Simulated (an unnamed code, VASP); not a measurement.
# GaP: VASP beside the unnamed code, part 2 of 2

Wanted: the spread between two codes on one cell, functional and k mesh. The cell is taken from a series of runs on this material, whose earlier steps may have relaxed, scaled, displaced or heated it; both programs get it as it stands.

VASP 6.6.1 and the unnamed code.

So far: The starting structure; the unnamed code: zone-centre phonons, PBE.

### 3. VASP: zone-centre phonons, PBE

Level of this step: PBE; plane waves and PAW (P, Ga_d) (VASP).

The same cell, functional and mesh now go to VASP, with its own data sets.

Lines of VASP's logs that name or quote its potential files are left out.

Contents of INCAR:

```
SYSTEM = GaP
PREC = Accurate
ENCUT = 500
EDIFF = 1E-08
NELM = 120
ISMEAR = 0
SIGMA = 0.01
LREAL = .FALSE.
ALGO = Normal
GGA = PE
NBANDS = 15
LORBIT = 11
LWAVE = .FALSE.
LCHARG = .FALSE.
ISIF = 2
IBRION = 8
LEPSILON = .TRUE.
LASPH = .TRUE.
GGA_COMPAT = .FALSE.
EFERMI = MIDGAP
KPAR = 2
```

Contents of POSCAR:

```
GaP
1.0
    0.0000000000      2.8358577296      2.6830924039
    2.8358577296      0.0000000000      2.6830924039
    2.8358577296      2.8358577296      0.0000000000
P Ga
1 1
Direct
    0.7500000000      0.7500000000      0.7500000000
    0.0000000000      0.0000000000      0.0000000000
```

Contents of KPOINTS:

```
Automatic mesh
0
Gamma
12 12 12
0 0 0
```

Potentials, in the order of the species: P and Ga_d (PBE family, release 64).

Run with:

```bash
mpirun -np 2 vasp_std
```

Numbers of over 12 decimals in the logs are rounded to 6 here.

What it wrote:

```text
[banner, memory and clock lines left out]
running    2 mpi-ranks, on    1 nodes
 distrk:  each k-point on    1 cores,    2 groups
 distr:  one band on    1 cores,    1 groups

 POSCAR found type information on POSCAR P Ga
 POSCAR found :  2 types and       2 ions
 LDA part: xc-table for (Slater+PW92), standard interpolation
 POSCAR, INCAR and KPOINTS ok, starting setup
 FFT: planning ... GRIDC
 FFT: planning ... GRID_SOFT
 FFT: planning ... GRID
 WAVECAR not read
 entering main loop
       N       E                     dE             d eps       ncg     rms          rms(c)
DAV:   1     0.785500524858E+02    0.78550E+02   -0.89746E+03  5073   0.163E+03
DAV:   2    -0.321390695119E+01   -0.81764E+02   -0.78012E+02  5618   0.308E+02
DAV:   3    -0.924645347394E+01   -0.60325E+01   -0.60107E+01  6108   0.673E+01
DAV:   4    -0.934865806232E+01   -0.10220E+00   -0.10217E+00  6094   0.958E+00
DAV:   5    -0.935079291774E+01   -0.21349E-02   -0.21347E-02  6412   0.119E+00    0.396E+00
DAV:   6    -0.911974174080E+01    0.23105E+00   -0.40136E-01  7544   0.104E+01    0.258E+00
DAV:   7    -0.909758014653E+01    0.22162E-01   -0.87142E-02  6526   0.198E+00    0.106E+00
DAV:   8    -0.909790399870E+01   -0.32385E-03   -0.12628E-02  6012   0.141E+00    0.145E-01
DAV:   9    -0.909830406331E+01   -0.40006E-03   -0.13414E-03  6329   0.551E-01    0.890E-02
DAV:  10    -0.909837875989E+01   -0.74697E-04   -0.11082E-04  7100   0.102E-01    0.458E-02
DAV:  11    -0.909845508400E+01   -0.76324E-04   -0.11112E-04  5751   0.931E-02    0.583E-03
DAV:  12    -0.909845458759E+01    0.49640E-06   -0.35854E-06  6118   0.250E-02    0.230E-03
DAV:  13    -0.909845490953E+01   -0.32194E-06   -0.93582E-07  6139   0.841E-03    0.191E-03
DAV:  14    -0.909845493929E+01   -0.29758E-07   -0.43221E-08  6404   0.155E-03    0.146E-03
DAV:  15    -0.909845494139E+01   -0.21073E-08   -0.24276E-09  4440   0.461E-04
   1 F= -.90984549E+01 E0= -.90984549E+01  d E =0.000000E+00
 Linear response reoptimize wavefunctions to high precision
DAV:   1    -0.909845493419E+01    0.72077E-08   -0.25691E-09  6074   0.406E-04
DAV:   2    -0.909845493421E+01   -0.20009E-10   -0.19512E-10  3271   0.102E-04
 Linear response G [H, r] |phi>, progress :
  Direction:   1
       N       E                     dE             d eps       ncg     rms
RMM:   1    -0.385812639054E+02   -0.38581E+02    0.18123E+02  5709   0.224E+02
RMM:   2    -0.474772996829E+02   -0.88960E+01   -0.23444E+01 10205   0.330E+01
RMM:   3    -0.480039207978E+02   -0.52662E+00   -0.16005E+00 10197   0.796E+00
RMM:   4    -0.480753884719E+02   -0.71468E-01   -0.41109E-01 10610   0.221E+00
RMM:   5    -0.480448335608E+02    0.30555E-01    0.22535E-02 10693   0.594E-01
RMM:   6    -0.480499678022E+02   -0.51342E-02   -0.18906E-02 10860   0.200E-01
RMM:   7    -0.480481043668E+02    0.18634E-02    0.87815E-04 10891   0.745E-02
RMM:   8    -0.480482822897E+02   -0.17792E-03   -0.73381E-04 10986   0.307E-02
RMM:   9    -0.480482175894E+02    0.64700E-04   -0.48624E-05 10945   0.133E-02
RMM:  10    -0.480482172066E+02    0.38287E-06   -0.35675E-05 10945   0.638E-03
RMM:  11    -0.480482124780E+02    0.47285E-05    0.11851E-05  9831   0.340E-03
RMM:  12    -0.480482139159E+02   -0.14379E-05   -0.23374E-06  8511   0.206E-03
RMM:  13    -0.480482117964E+02    0.21196E-05    0.19625E-05  6998   0.149E-03
RMM:  14    -0.480482140049E+02   -0.22085E-05   -0.25682E-06  5972   0.123E-03
RMM:  15    -0.480482119960E+02    0.20089E-05    0.16664E-05  5376   0.111E-03
RMM:  16    -0.480482163246E+02   -0.43286E-05   -0.26588E-05  5087   0.104E-03
RMM:  17    -0.480482175226E+02   -0.11980E-05   -0.38407E-05  4878   0.102E-03
RMM:  18    -0.480482157371E+02    0.17854E-05   -0.20845E-05  4669   0.100E-03
RMM:  19    -0.480482154738E+02    0.26339E-06   -0.18350E-05  4473   0.102E-03
 Linear response G [H, r] |phi>, progress :
  Direction:   2
       N       E                     dE             d eps       ncg     rms
RMM:   1    -0.369932967038E+02   -0.36993E+02    0.17617E+02  5734   0.221E+02
RMM:   2    -0.433946191895E+02   -0.64013E+01   -0.21918E+01 10182   0.320E+01
RMM:   3    -0.439498655745E+02   -0.55525E+00   -0.14231E+00 10101   0.779E+00
RMM:   4    -0.440262014146E+02   -0.76336E-01   -0.41441E-01 10607   0.225E+00
RMM:   5    -0.439962210623E+02    0.29980E-01    0.20858E-02 10707   0.613E-01
RMM:   6    -0.440013070074E+02   -0.50859E-02   -0.18633E-02 10855   0.206E-01
RMM:   7    -0.439994498048E+02    0.18572E-02    0.11614E-03 10887   0.770E-02
RMM:   8    -0.439996428509E+02   -0.19305E-03   -0.56078E-04 11009   0.323E-02
RMM:   9    -0.439995834488E+02    0.59402E-04    0.79832E-05 10924   0.142E-02
RMM:  10    -0.439995944373E+02   -0.10989E-04   -0.18324E-05 10937   0.658E-03
RMM:  11    -0.439995946976E+02   -0.26028E-06   -0.17749E-05  9818   0.329E-03
RMM:  12    -0.439995903121E+02    0.43854E-05    0.29707E-05  8605   0.181E-03
[...]
RMM:  14    -0.134997964745E+01    0.82707E-06   -0.35050E-08 13023   0.911E-05    0.133E-05
RMM:  15    -0.134997929638E+01    0.35107E-06   -0.14035E-08  9822   0.642E-05    0.133E-05
RMM:  16    -0.134997950830E+01   -0.21192E-06   -0.39138E-08  8177   0.484E-05    0.272E-06
 change of polarisation eV/A/(eV/A) component  1 :     2.491     0.045     0.324
[...]
RMM:  12    -0.130945143578E+01    0.25262E-05    0.19695E-08 16231   0.377E-04    0.477E-05
RMM:  13    -0.130945102423E+01    0.41155E-06   -0.10410E-08 10089   0.156E-04    0.254E-05
RMM:  14    -0.130945018430E+01    0.83994E-06    0.21236E-08  6618   0.808E-05    0.184E-06
 change of polarisation eV/A/(eV/A) component  3 :     0.929     0.195     2.414
 dielectric tensor                  component  3 :     3.895     0.817    11.123
 Linear response DOF=           4
 Linear response progress:
  Degree of freedom:   1/  4
       N       E                     dE             d eps       ncg     rms          rms(c)
RMM:   1    -0.512742325717E-01   -0.51274E-01    0.59188E-03 32889   0.168E+00
RMM:   2    -0.473850734252E-01    0.38892E-02   -0.54930E-03 26145   0.486E-01    0.114E-01
RMM:   3    -0.474954983059E-01   -0.11042E-03   -0.39682E-04 28877   0.152E-01    0.574E-02
RMM:   4    -0.478444171532E-01   -0.34892E-03   -0.61447E-05 28621   0.595E-02    0.111E-02
RMM:   5    -0.478785240947E-01   -0.34107E-04   -0.75007E-06 30342   0.211E-02    0.697E-03
RMM:   6    -0.478605602837E-01    0.17964E-04   -0.14831E-06 28264   0.790E-03    0.387E-03
RMM:   7    -0.478601922438E-01    0.36804E-06   -0.26697E-07 29686   0.314E-03    0.317E-04
RMM:   8    -0.478579820909E-01    0.22102E-05   -0.20035E-08 29004   0.952E-04    0.182E-04
RMM:   9    -0.478575121483E-01    0.46994E-06    0.51694E-09 29391   0.330E-04    0.357E-05
RMM:  10    -0.478576355092E-01   -0.12336E-06    0.12350E-08 29119   0.120E-04    0.524E-06
RMM:  11    -0.478576568627E-01   -0.21354E-07    0.12136E-08 29285   0.488E-05    0.546E-06
RMM:  12    -0.478576569882E-01   -0.12548E-09    0.13041E-08 29383   0.213E-05    0.553E-07
 first order change of Fermi-energy   0.97406E-04
 force on displaced ion       1 direction 1 :  -8.483   0.000  -0.000
 Born effective charge ion    1 direction 1 :  -2.385   0.000   0.000
 Linear response progress:
  Degree of freedom:   2/  4
       N       E                     dE             d eps       ncg     rms          rms(c)
RMM:   1    -0.506068203810E-01   -0.50607E-01    0.60947E-03 18848   0.164E+00
RMM:   2    -0.470732949793E-01    0.35335E-02   -0.53735E-03 15311   0.465E-01    0.108E-01
RMM:   3    -0.471243251089E-01   -0.51030E-04   -0.38599E-04 17002   0.148E-01    0.543E-02
RMM:   4    -0.474330464872E-01   -0.30872E-03   -0.55108E-05 16710   0.567E-02    0.107E-02
RMM:   5    -0.474675635100E-01   -0.34517E-04   -0.67366E-06 17641   0.198E-02    0.690E-03
RMM:   6    -0.474516005860E-01    0.15963E-04   -0.14703E-06 16665   0.772E-03    0.328E-03
RMM:   7    -0.474524677867E-01   -0.86720E-06   -0.25364E-07 17319   0.303E-03    0.701E-04
RMM:   8    -0.474506241809E-01    0.18436E-05   -0.30295E-08 16915   0.948E-04    0.184E-04
RMM:   9    -0.474498039694E-01    0.82021E-06   -0.31080E-09 17036   0.345E-04    0.505E-05
RMM:  10    -0.474499874786E-01   -0.18351E-06   -0.69964E-10 16919   0.118E-04    0.768E-06
RMM:  11    -0.474500671916E-01   -0.79713E-07   -0.37960E-10 17080   0.505E-05    0.674E-06
RMM:  12    -0.474500414446E-01    0.25747E-07   -0.17178E-10 17265   0.220E-05    0.706E-07
RMM:  13    -0.474500418093E-01   -0.36473E-09   -0.11200E-10 15682   0.932E-06    0.912E-07
 first order change of Fermi-energy   0.90912E-03
 force on displaced ion       1 direction 3 :   0.000   0.000  -8.529
 Born effective charge ion    1 direction 3 :   0.000   0.000  -2.124
 Linear response progress:
  Degree of freedom:   3/  4
       N       E                     dE             d eps       ncg     rms          rms(c)
RMM:   1    -0.164186575579E+00   -0.16419E+00    0.62426E-02 17986   0.792E+00
RMM:   2    -0.162784858908E+00    0.14017E-02   -0.24863E-02 27711   0.138E+00    0.501E-02
RMM:   3    -0.163134119353E+00   -0.34926E-03   -0.34053E-03 29113   0.405E-01    0.379E-02
RMM:   4    -0.162915960029E+00    0.21816E-03   -0.12361E-03 30405   0.169E-01    0.131E-02
RMM:   5    -0.162901473299E+00    0.14487E-04   -0.52132E-05 30620   0.449E-02    0.515E-03
RMM:   6    -0.162908880915E+00   -0.74076E-05   -0.47106E-06 29389   0.171E-02    0.775E-04
RMM:   7    -0.162914349158E+00   -0.54682E-05   -0.31437E-06 30103   0.713E-03    0.177E-04
RMM:   8    -0.162914532427E+00   -0.18327E-06   -0.76266E-07 30147   0.297E-03    0.444E-05
RMM:   9    -0.162914495171E+00    0.37256E-07   -0.64494E-07 30080   0.124E-03    0.197E-05
RMM:  10    -0.162914565738E+00   -0.70567E-07   -0.14095E-07 30325   0.561E-04    0.863E-06
RMM:  11    -0.162914602680E+00   -0.36942E-07    0.19962E-08 29700   0.255E-04    0.356E-06
RMM:  12    -0.162914586823E+00    0.15857E-07   -0.11754E-08 30630   0.122E-04    0.252E-06
RMM:  13    -0.162914583763E+00    0.30601E-08   -0.96094E-09 30455   0.585E-05    0.212E-06
 first order change of Fermi-energy   0.20251E-04
 force on displaced ion       2 direction 1 :  -8.500   0.000   0.000
 Born effective charge ion    2 direction 1 :   2.371   0.000   0.000
 Linear response progress:
  Degree of freedom:   4/  4
       N       E                     dE             d eps       ncg     rms          rms(c)
RMM:   1    -0.163601105189E+00   -0.16360E+00    0.91102E-02 10574   0.805E+00
RMM:   2    -0.162616583745E+00    0.98452E-03   -0.25578E-02 15973   0.136E+00    0.488E-02
RMM:   3    -0.162802784378E+00   -0.18620E-03   -0.38171E-03 16933   0.419E-01    0.351E-02
RMM:   4    -0.162608613809E+00    0.19417E-03   -0.15451E-03 17821   0.177E-01    0.144E-02
RMM:   5    -0.162578531135E+00    0.30083E-04   -0.44107E-05 17713   0.440E-02    0.491E-03
RMM:   6    -0.162583270509E+00   -0.47394E-05   -0.48413E-06 17366   0.165E-02    0.802E-04
RMM:   7    -0.162588841230E+00   -0.55707E-05   -0.88637E-07 17718   0.663E-03    0.193E-04
RMM:   8    -0.162589622447E+00   -0.78122E-06   -0.25738E-07 17712   0.278E-03    0.561E-05
RMM:   9    -0.162589662738E+00   -0.40291E-07   -0.84593E-08 17491   0.114E-03    0.142E-05
RMM:  10    -0.162589673797E+00   -0.11059E-07   -0.42655E-08 18107   0.518E-04    0.949E-06
RMM:  11    -0.162589735061E+00   -0.61264E-07   -0.10028E-08 17307   0.234E-04    0.420E-06
RMM:  12    -0.162589706252E+00    0.28809E-07   -0.91648E-09 17879   0.112E-04    0.252E-06
RMM:  13    -0.162589705405E+00    0.84649E-09   -0.40076E-09 17874   0.546E-05    0.255E-06
 first order change of Fermi-energy   0.14206E-03
 force on displaced ion       2 direction 3 :  -0.000  -0.000  -8.531
 Born effective charge ion    2 direction 3 :   0.000   0.000   2.107
 Born effective charges drift removed
 Linear response finished
```

From OUTCAR (step 3):

```text
ion  position               nearest neighbor table
   1  0.750  0.750  0.750-   2 2.41   2 2.41   2 2.41   2 2.41
   2  0.000  0.000  0.000-   1 2.41   1 2.41   1 2.41   1 2.41

  LATTYP: Found a body centered tetragonal cell.
 ALAT       =     4.0105084622
 C/A-ratio  =     1.3380310398

 Subroutine GETGRP returns: Found  8 space group operations
 (whereof  8 operations were pure point group operations)

The static configuration has the point symmetry D_2d.

 Found    163 irreducible k-points:

   k-points           NKPTS =    163   k-points in BZ     NKDIM =    163   number of bands    NBANDS=     15

   dimension x,y,z NGX =    28 NGY =   28 NGZ =   30
   dimension x,y,z NGXF=    56 NGYF=   56 NGZF=   60

   ENCUT  =  500.0 eV  36.75 Ry    6.06 a.u.   7.12  7.12  7.31*2*pi/ulx,y,z

   NELECT =      18.0000    total number of electrons

 k-points in reciprocal lattice and weights: Automatic mesh
   0.00000000  0.00000000  0.00000000       0.001
   0.08333333  0.00000000  0.00000000       0.005
   0.16666667 -0.00000000  0.00000000       0.005
   0.25000000  0.00000000  0.00000000       0.005
   0.33333333  0.00000000  0.00000000       0.005
   0.41666667  0.00000000  0.00000000       0.005
   0.50000000  0.00000000  0.00000000       0.002
   0.08333333  0.08333333  0.00000000       0.001
   0.16666667  0.08333333  0.00000000       0.005
[...]
-0.33333333  0.16666667  0.50000000       0.002
  -0.25000000  0.25000000  0.50000000       0.001

 average (electrostatic) potential at core
       1 -83.9989       2 -65.9592

  Total       -0.9790111     -0.9790111     -0.0040725      0.0000000      0.0000000      0.0000000
  in kB      -36.3465918    -36.3465918     -0.1511944      0.0000000      0.0000000      0.0000000
  external PRESSURE =     -24.2814594 kB  Pullay stress =       0.0000000 kB

  energy-cutoff  :      500.00
  volume of cell :       43.16
      direct lattice vectors                 reciprocal lattice vectors
     0.000000000  2.835857730  2.683092404    -0.176313499  0.176313499  0.186352136
     2.835857730  0.000000000  2.683092404     0.176313499 -0.176313499  0.186352136
     2.835857730  2.835857730  0.000000000     0.176313499  0.176313499 -0.186352136

 POSITION                                       TOTAL-FORCE (eV/Angst)
 -----------------------------------------------------------------------------------
      4.25379      4.25379      4.02464        -0.000000     -0.000000     -0.000000
      0.00000      0.00000      0.00000         0.000000      0.000000      0.000000
 -----------------------------------------------------------------------------------
    total drift:                                0.000000      0.000000      0.000010

 MACROSCOPIC STATIC DIELECTRIC TENSOR (including local field effects in DFT)
 ------------------------------------------------------
          11.445199     0.000000     0.000000
          -0.000000    11.445199     0.000000
           0.000000    -0.000000    11.122984
 ------------------------------------------------------

 PIEZOELECTRIC TENSOR (including local field effects)  for field in x, y, z        (C/m^2)
          XX          YY          ZZ          XY          YZ          ZX
  --------------------------------------------------------------------------------
  x     0.00000     0.00000     0.00000     0.00000     0.80144     0.00000
  y     0.00000     0.00000     0.00000     0.00000     0.00000     0.80143
  z     0.00000     0.00000     0.00000     0.89104     0.00000     0.00000

 BORN EFFECTIVE CHARGES (including local field effects) (in |e|, cummulative output)
 ---------------------------------------------------------------------------------
 ion    1
    1    -2.37944     0.00000     0.00000
    2     0.00000    -2.37944     0.00000
    3     0.00000     0.00000    -2.11559
 ion    2
    1     2.37944     0.00000     0.00000
    2     0.00000     2.37944     0.00000
    3     0.00000     0.00000     2.11559

 Eigenvectors and eigenvalues of the dynamical matrix
 ----------------------------------------------------

   1 f  =    9.858867 THz    61.945088 2PiTHz  328.856404 cm-1    40.772979 meV
             X         Y         Z           dx          dy          dz
      4.253787  4.253787  4.024639     0.000000    0.000000    0.832080
      0.000000  0.000000  0.000000     0.000000    0.000000   -0.554656

   2 f  =    9.835117 THz    61.795860 2PiTHz  328.064178 cm-1    40.674756 meV
             X         Y         Z           dx          dy          dz
      4.253787  4.253787  4.024639     0.831846    0.000000    0.000000
      0.000000  0.000000  0.000000    -0.555006    0.000000    0.000000

   3 f  =    9.835117 THz    61.795860 2PiTHz  328.064178 cm-1    40.674756 meV
             X         Y         Z           dx          dy          dz
      4.253787  4.253787  4.024639     0.000000    0.831846    0.000000
      0.000000  0.000000  0.000000     0.000000   -0.555006    0.000000

   4 f/i=    0.000506 THz     0.003179 2PiTHz    0.016878 cm-1     0.002093 meV
             X         Y         Z           dx          dy          dz
      4.253787  4.253787  4.024639     0.000000    0.000000   -0.554656
      0.000000  0.000000  0.000000     0.000000    0.000000   -0.832080

   5 f/i=    0.004641 THz     0.029161 2PiTHz    0.154813 cm-1     0.019194 meV
             X         Y         Z           dx          dy          dz
      4.253787  4.253787  4.024639     0.000000   -0.555006    0.000000
      0.000000  0.000000  0.000000     0.000000   -0.831846    0.000000

   6 f/i=    0.004641 THz     0.029161 2PiTHz    0.154813 cm-1     0.019194 meV
             X         Y         Z           dx          dy          dz
      4.253787  4.253787  4.024639    -0.555006    0.000000    0.000000
      0.000000  0.000000  0.000000    -0.831846    0.000000    0.000000

 MACROSCOPIC STATIC DIELECTRIC TENSOR IONIC CONTRIBUTION
 ------------------------------------------------------
           2.795729    -0.000000    -0.000000
          -0.000000     2.795729    -0.000000
          -0.000000    -0.000000     2.200218
 ------------------------------------------------------

 ELASTIC MODULI CONTR FROM IONIC RELAXATION (kBar)
 Direction    XX          YY          ZZ          XY          YZ          ZX
 --------------------------------------------------------------------------------
 XX           0.0000      0.0000      0.0000      0.0000      0.0000      0.0000
 YY           0.0000      0.0000      0.0000      0.0000      0.0000      0.0000
 ZZ           0.0000      0.0000      0.0000      0.0000      0.0000      0.0000
 XY           0.0000      0.0000      0.0000   -117.4481      0.0000      0.0000
 YZ           0.0000      0.0000      0.0000      0.0000   -115.4950      0.0000
 ZX           0.0000      0.0000      0.0000      0.0000      0.0000    -99.6314
 --------------------------------------------------------------------------------

 PIEZOELECTRIC TENSOR IONIC CONTR  for field in x, y, z        (C/m^2)
          XX          YY          ZZ          XY          YZ          ZX
  --------------------------------------------------------------------------------
  x     0.00000     0.00000     0.00000     0.00000    -0.53469    -0.00000
  y     0.00000     0.00000     0.00000     0.00000     0.00000    -0.49661
  z     0.00000     0.00000     0.00000    -0.47833     0.00000     0.00000
```

The dielectric response converges more slowly with the mesh than energies do, so tensor and charges may still move on a finer one.

### 4. Comparison

Known differences besides the potentials themselves: fixed occupations in the unnamed code, narrow Gaussian smearing in VASP; VASP's response is taken on the typed mesh, the unnamed code refines its own for the field response alone; the cutoff is 420 eV in the unnamed code and 500 eV in VASP. Total energies have different zeros and are not compared.

Both answers:

```csv
quantity,unnamed code,VASP,difference
ε∞ xx,11.25,11.45,-1.72 %
ε∞ yy,11.25,11.45,-1.72 %
ε∞ zz,10.80,11.12,-2.94 %
Born charge of P1 (mean of the diagonal) (e),-2.26,-2.29,+0.03
Born charge of Ga2 (mean of the diagonal) (e),2.26,2.29,-0.03
optical mode 1 to 2 (cm⁻¹),329.1,328.1,+0.32 %
optical mode 3 (cm⁻¹),329.7,328.9,+0.26 %
```

Modes are paired by rising frequency, not by their patterns, so a pair may set unlike modes beside each other; they are those without the splitting of longitudinal modes.

### 5. Results

```yaml
r_m_s_difference_of_the_optical_zone_centre_modes_each_program_s_sorted_by_frequency_zone_centre_phonons_pbe: 0.98 cm⁻¹
difference_in_eps_infinity_zz_zone_centre_phonons_pbe: -2.9 %
```

In words: The r.m.s. difference of the optical zone-centre modes, each program's sorted by frequency is 0.98 cm⁻¹ (zone-centre phonons, PBE). Among the rows given in per cent, the largest difference of the zone-centre phonons, PBE pair is in ε∞ zz, -2.9 %. Such differences can come from data sets, numerical settings and the points named under the comparisons, not from the functional's error against experiment.

[Lines on the potential files, build, host, timing and source positions are cut from VASP's logs without a mark.]

[Logs are printed without paths, hosts, clocks, repeated set-up lines and the standing remarks that a program may print on its own settings, such as how far it seeks lower states.]

[Hosts, paths, dates, database ids (printed as entryN), source tags and the programs' standing remarks are cut or masked in the printed files.]

[VASP runs that did not converge can be left out without a line of their own.]
